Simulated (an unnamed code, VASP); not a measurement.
# Cross-check of WSO between VASP and the unnamed code, part 2 of 2

Wanted: the spread between two codes on one cell, functional and k mesh. Of the first pair: The structure shown is the start of the unnamed-code relaxation below; VASP solves that cell, so the two are compared at the walk's first step.

VASP 6.6.1 and the unnamed code.

So far: The structure; the unnamed code: relaxation, PBE; VASP: single point, PBE, start cell, pair 1.

## (3) VASP: single point, PBE, start cell, pair 1 (continued)

Level of this step: PBE, no spin polarisation; plane waves and PAW (W, S, O) (VASP).

Numbers of over 12 decimals in the logs are rounded to 6 here.

OUTCAR, selected parts (step 3):

```text
ion  position               nearest neighbor table
   1  0.333  0.333  0.324-   2 2.17   2 2.17   2 2.17   3 2.19   3 2.19   3 2.19
   2  0.000  0.000  0.276-   1 2.17   1 2.17   1 2.17
   3  0.000  0.000  0.373-   1 2.19   1 2.19   1 2.19

  LATTYP: Found a hexagonal cell.
 ALAT       =     2.8600272175
 C/A-ratio  =    10.3040924994

 Subroutine GETGRP returns: Found  6 space group operations
 (whereof  6 operations were pure point group operations)

The static configuration has the point symmetry C_3v.

 Found     12 irreducible k-points:

   k-points           NKPTS =     12   k-points in BZ     NKDIM =     12   number of bands    NBANDS=     15

   dimension x,y,z NGX =    24 NGY =   24 NGZ =  224
   dimension x,y,z NGXF=    48 NGYF=   48 NGZF=  448

   ENCUT  =  520.0 eV  38.22 Ry    6.18 a.u.   5.32  5.32 54.79*2*pi/ulx,y,z

   NELECT =      18.0000    total number of electrons

 k-points in reciprocal lattice and weights: Automatic mesh
   0.00000000  0.00000000  0.00000000       0.012
   0.11111111 -0.00000000  0.00000000       0.074
   0.22222222  0.00000000  0.00000000       0.074
   0.33333333  0.00000000  0.00000000       0.074
   0.44444444  0.00000000  0.00000000       0.074
   0.22222222  0.11111111  0.00000000       0.074
   0.33333333  0.11111111  0.00000000       0.148
   0.44444444  0.11111111  0.00000000       0.148
  -0.44444444  0.11111111  0.00000000       0.074
   0.44444444  0.22222222  0.00000000       0.074
  -0.44444444  0.22222222  0.00000000       0.148
  -0.33333333  0.33333333  0.00000000       0.025

 dipolmoment           0.000000      0.000000      0.107495 electrons x Angstroem

 average (electrostatic) potential at core
       1 -49.8708       2 -96.3784       3 -79.3748

 E-fermi :  -3.5781

 k-point     1 :       0.0000    0.0000    0.0000
  band No.  band energies     occupation
    ...
      5      -8.1084      2.00000
      6      -6.6948      2.00000
      7      -6.4109      2.00000
      8      -6.4109      2.00000
      9      -4.5515      2.00000
     10      -2.3442      0.00000
     11      -2.3442      0.00000
     12       0.4459      0.00000
     13       0.4459      0.00000
     14       0.5668      0.00000
    ...

 k-point     2 :       0.1111   -0.0000    0.0000
  band No.  band energies     occupation
    ...
      5      -7.8501      2.00000
      6      -7.4279      2.00000
      7      -6.7114      2.00000
      8      -6.0408      2.00000
      9      -4.6758      2.00000
     10      -2.5095      0.00000
     11      -2.2473      0.00000
     12      -0.0367      0.00000
     13       0.6777      0.00000
     14       0.9290      0.00000
    ...

 k-point     3 :       0.2222    0.0000    0.0000
  band No.  band energies     occupation
    ...
      5      -8.2258      2.00000
      6      -7.6331      2.00000
      7      -6.9057      2.00000
      8      -6.1875      2.00000
      9      -5.2828      2.00000
     10      -2.3350      0.00000
     11      -1.9496      0.00000
     12      -0.3887      0.00000
     13       1.1508      0.00000
     14       1.7715      0.00000
    ...

  Total       10.8885187     10.8885183      6.5993775      0.0000022     -0.0000000     -0.0000000
  in kB       83.5658003     83.5657978     50.6480524      0.0000169     -0.0000000     -0.0000000
  external PRESSURE =      72.5932168 kB  Pullay stress =       0.0000000 kB

  energy-cutoff  :      520.00
  volume of cell :      208.76
      direct lattice vectors                 reciprocal lattice vectors
     2.860027000  0.000000000  0.000000000     0.349647049 -0.201868891  0.000000000
     1.430014000  2.476856000  0.000000000     0.000000000  0.403737642  0.000000000
     0.000000000  0.000000000 29.469985000     0.000000000  0.000000000  0.033932830

 POSITION                                       TOTAL-FORCE (eV/Angst)
 -----------------------------------------------------------------------------------
      1.43001      0.82562      9.54815        -0.000000     -0.000000     12.517803
      0.00000      0.00000      8.14768        -0.000000     -0.000000     -8.673107
      0.00000      0.00000     10.98267         0.000000      0.000000     -3.844696
 -----------------------------------------------------------------------------------
    total drift:                               -0.000555     -0.000562      0.000066

  FREE ENERGIE OF THE ION-ELECTRON SYSTEM (eV)
  ---------------------------------------------------
  free  energy   TOTEN  =       -24.0472502626 eV

  energy  without entropy=      -24.0472502623  energy(sigma->0) =      -24.04725026

 vacuum level on the upper side and lower side of the slab         3.758         1.013

 total charge
# of ion       s       p       d       tot
------------------------------------------
    1        0.671   0.934   4.649   6.254
    2        1.365   2.563   0.000   3.928
    3        1.596   3.278   0.000   4.873
--------------------------------------------------
tot          3.632   6.775   4.649  15.056

[... 3 further parts left out ...]
```

This run has no spin polarisation, so a moment on W, if there is one, isn't seen. The data set W keeps the semicore shell frozen, which is cheaper and a little less accurate.

## (4) Differences

Known differences besides the potentials themselves: the unnamed code cuts the interaction across the vacuum, VASP repeats the sheet with a dipole correction (LDIPOL); the data sets hold 26 valence electrons in the unnamed code (on its default PAW (the set named soft_2) files) and 18 in VASP; the cutoff is 420 eV in the unnamed code and 520 eV in VASP. Total energies have different zeros and are not compared.

Forces (eV/Å; atoms numbered as in POSCAR):

```tsv
atom	unnamed code x, y, z	VASP x, y, z
W1	0.000, 0.000, 12.385	0.000, 0.000, 12.518
S2	0.000, 0.000, -8.483	0.000, 0.000, -8.673
O3	0.000, 0.000, -3.902	0.000, 0.000, -3.845
```

The forces differ by 80 meV/Å r.m.s., which is 1.5 % of the r.m.s. force of 5.236 eV/Å (both taken over all components). Where the cell holds vacuum, a pressure given here is an average over it and none of the material.

## (5) the unnamed code: relaxation, PBE

This run makes the geometry at which the two programs are then compared.

The structure compared here is the end of the unnamed-code relaxation.

This is the run of step 2 again, met here at its other cell.

## (6) VASP: single point, PBE, relaxed cell, pair 2

The same cell, functional, mesh and smearing now go to VASP, with its own data sets.

Contents of INCAR:

```
SYSTEM = WSO
PREC = Accurate
ENCUT = 520
EDIFF = 1E-06
NELM = 120
ISMEAR = -1
SIGMA = 0.05
LREAL = .FALSE.
ALGO = Normal
GGA = PE
NBANDS = 15
LASPH = .TRUE.
LORBIT = 11
LWAVE = .FALSE.
LCHARG = .FALSE.
ISIF = 2
LDIPOL = .TRUE.
IDIPOL = 3
DIPOL = 0.5 0.5 0.324
LVHAR = .TRUE.
GGA_COMPAT = .FALSE.
EFERMI = MIDGAP
NELMDL = -8
KPAR = 2
```

Contents of POSCAR:

```
WSO
1.0
    3.0054206144      0.0000000000      0.0000000000
    1.5027103072      2.6027706011      0.0000000000
    0.0000000000      0.0000000000     29.4699852941
W S O
1 1 1
Direct
    0.3333333333      0.3333333333      0.3296899196
    1.0000000000      1.0000000000      0.2742075079
    1.0000000000      1.0000000000      0.3692456103
```

Contents of KPOINTS:

```
Automatic mesh
0
Gamma
9 9 1
0 0 0
```

The projector-augmented-wave data sets are W, S and O (PBE family, release 64).

Started as:

```console
$ mpirun -np 2 vasp_std
```

What it wrote:

```text
[... set-up lines as in an earlier step ...]
 entering main loop
       N       E                     dE             d eps       ncg     rms          rms(c)
DAV:   1     0.162541627144E+03    0.16254E+03   -0.61728E+03   360   0.870E+02
DAV:   2    -0.710800030700E+01   -0.16965E+03   -0.15689E+03   627   0.186E+02
DAV:   3    -0.286666727600E+02   -0.21559E+02   -0.21359E+02   507   0.884E+01
DAV:   4    -0.290621091204E+02   -0.39544E+00   -0.39353E+00   480   0.143E+01
[...]
DAV:  26    -0.259116210468E+02   -0.15873E-05   -0.10687E-07   369   0.233E-03    0.298E-03
DAV:  27    -0.259116223724E+02   -0.13256E-05   -0.84473E-08   397   0.203E-03    0.122E-03
DAV:  28    -0.259116229067E+02   -0.53424E-06   -0.16270E-08   383   0.836E-04
   1 F= -.25911623E+02 E0= -.25911623E+02  d E =-.160050E-07
```

From OUTCAR (step 6):

```text
  Total       -0.1362570     -0.1362570     -0.0780700      0.0000000     -0.0000000      0.0000000
  in kB       -0.9469966     -0.9469966     -0.5425922      0.0000000     -0.0000000      0.0000000
  external PRESSURE =      -0.8121951 kB  Pullay stress =       0.0000000 kB

 POSITION                                       TOTAL-FORCE (eV/Angst)
 -----------------------------------------------------------------------------------
      1.50271      0.86759      9.71596         0.000000      0.000000     -0.126781
      0.00000      0.00000      8.08089        -0.000000     -0.000000      0.066937
      0.00000      0.00000     10.88166         0.000000      0.000000      0.059844
 -----------------------------------------------------------------------------------
    total drift:                               -0.000000     -0.000000     -0.000118

  FREE ENERGIE OF THE ION-ELECTRON SYSTEM (eV)
  ---------------------------------------------------
  free  energy   TOTEN  =       -25.9116229067 eV

  energy  without entropy=      -25.9116228907  energy(sigma->0) =      -25.91162290

[... 1 part as in an earlier step ...]

[... 2 further parts left out ...]
[key lines of the parts left out:]
E-fermi :  -2.7334
```

## (7) Differences

What differs besides the data sets and the points named for the pairs above, as far as they apply: the data sets hold 26 valence electrons in the unnamed code (on its default PAW (the set named soft_2) files) and 18 in VASP. Total energies have different zeros and are not compared.

Compared:

```tsv
quantity	unnamed code	VASP	difference
gap on the k mesh (eV)	1.551	1.512	+0.039
```

Forces (eV/Å; atoms numbered as in POSCAR):

```tsv
atom	unnamed code x, y, z	VASP x, y, z
W1	0.000, 0.000, -0.006	0.000, 0.000, -0.127
S2	0.000, 0.000, 0.007	0.000, 0.000, 0.067
O3	0.000, 0.000, -0.001	0.000, 0.000, 0.060
```

The forces differ by 49 meV/Å r.m.s., where the r.m.s. force is 0.003 eV/Å in the unnamed code and 0.052 eV/Å in VASP: the atoms lie near their places of rest in the unnamed code, so a percentage would say little (all taken over all components). A gap on the mesh is an upper bound, since the band edges may lie between its points; neither run holds spin-orbit coupling, which can move the band edges of a compound of W. Where the cell holds vacuum, a pressure given here is an average over it and none of the material.

## (8) What the set-up changes

Further runs change the set-up of one program: the unnamed code's method, potentials or start, or VASP's data sets, cutoff or form of LDA. The table gives the unnamed code less VASP for each quantity, since a change that brings one quantity closer may part another.

```tsv
run	r.m.s. force difference (meV/Å)	gap on the k mesh (eV)
as above	49	0.039
VASP with the data sets W_sv, S and O	66	0.0035
```

## (9) Summary of results

| Quantity | Value |
| --- | --- |
| r.m.s. force difference (single point, PBE, start cell, pair 1) | 1.5 % of the r.m.s. force |
| r.m.s. force difference (single point, PBE, relaxed cell, pair 2) | 49 meV/Å |

What this shows: The r.m.s. force difference is 49 meV/Å (single point, PBE, relaxed cell, pair 2), beyond the 12 meV/Å picked in this series as the mark of a large difference. The data sets hold unlike numbers of valence electrons (26 in the unnamed code and 18 in VASP), so part of the differences may come from the potentials. Single point, PBE, relaxed cell, pair 2, VASP with the data sets W_sv, S and O: r.m.s. force difference goes from 49 to 66 meV/Å; the difference in gap on the k mesh goes from 0.039 to 0.0035 eV. Such differences can come from data sets, numerical settings and the points named under the comparisons, not from the functional's error against experiment.

[Lines on the potential files, build, host, timing and source positions are cut from VASP's logs without a mark.]

[Logs are printed without paths, hosts, clocks, repeated set-up lines and the standing remarks that a program may print on its own settings, such as how far it seeks lower states.]

[Hosts, paths, dates, database ids (printed as entryN), source tags and the programs' standing remarks are cut or masked in the printed files.]

[VASP runs that did not converge can be left out without a line of their own.]
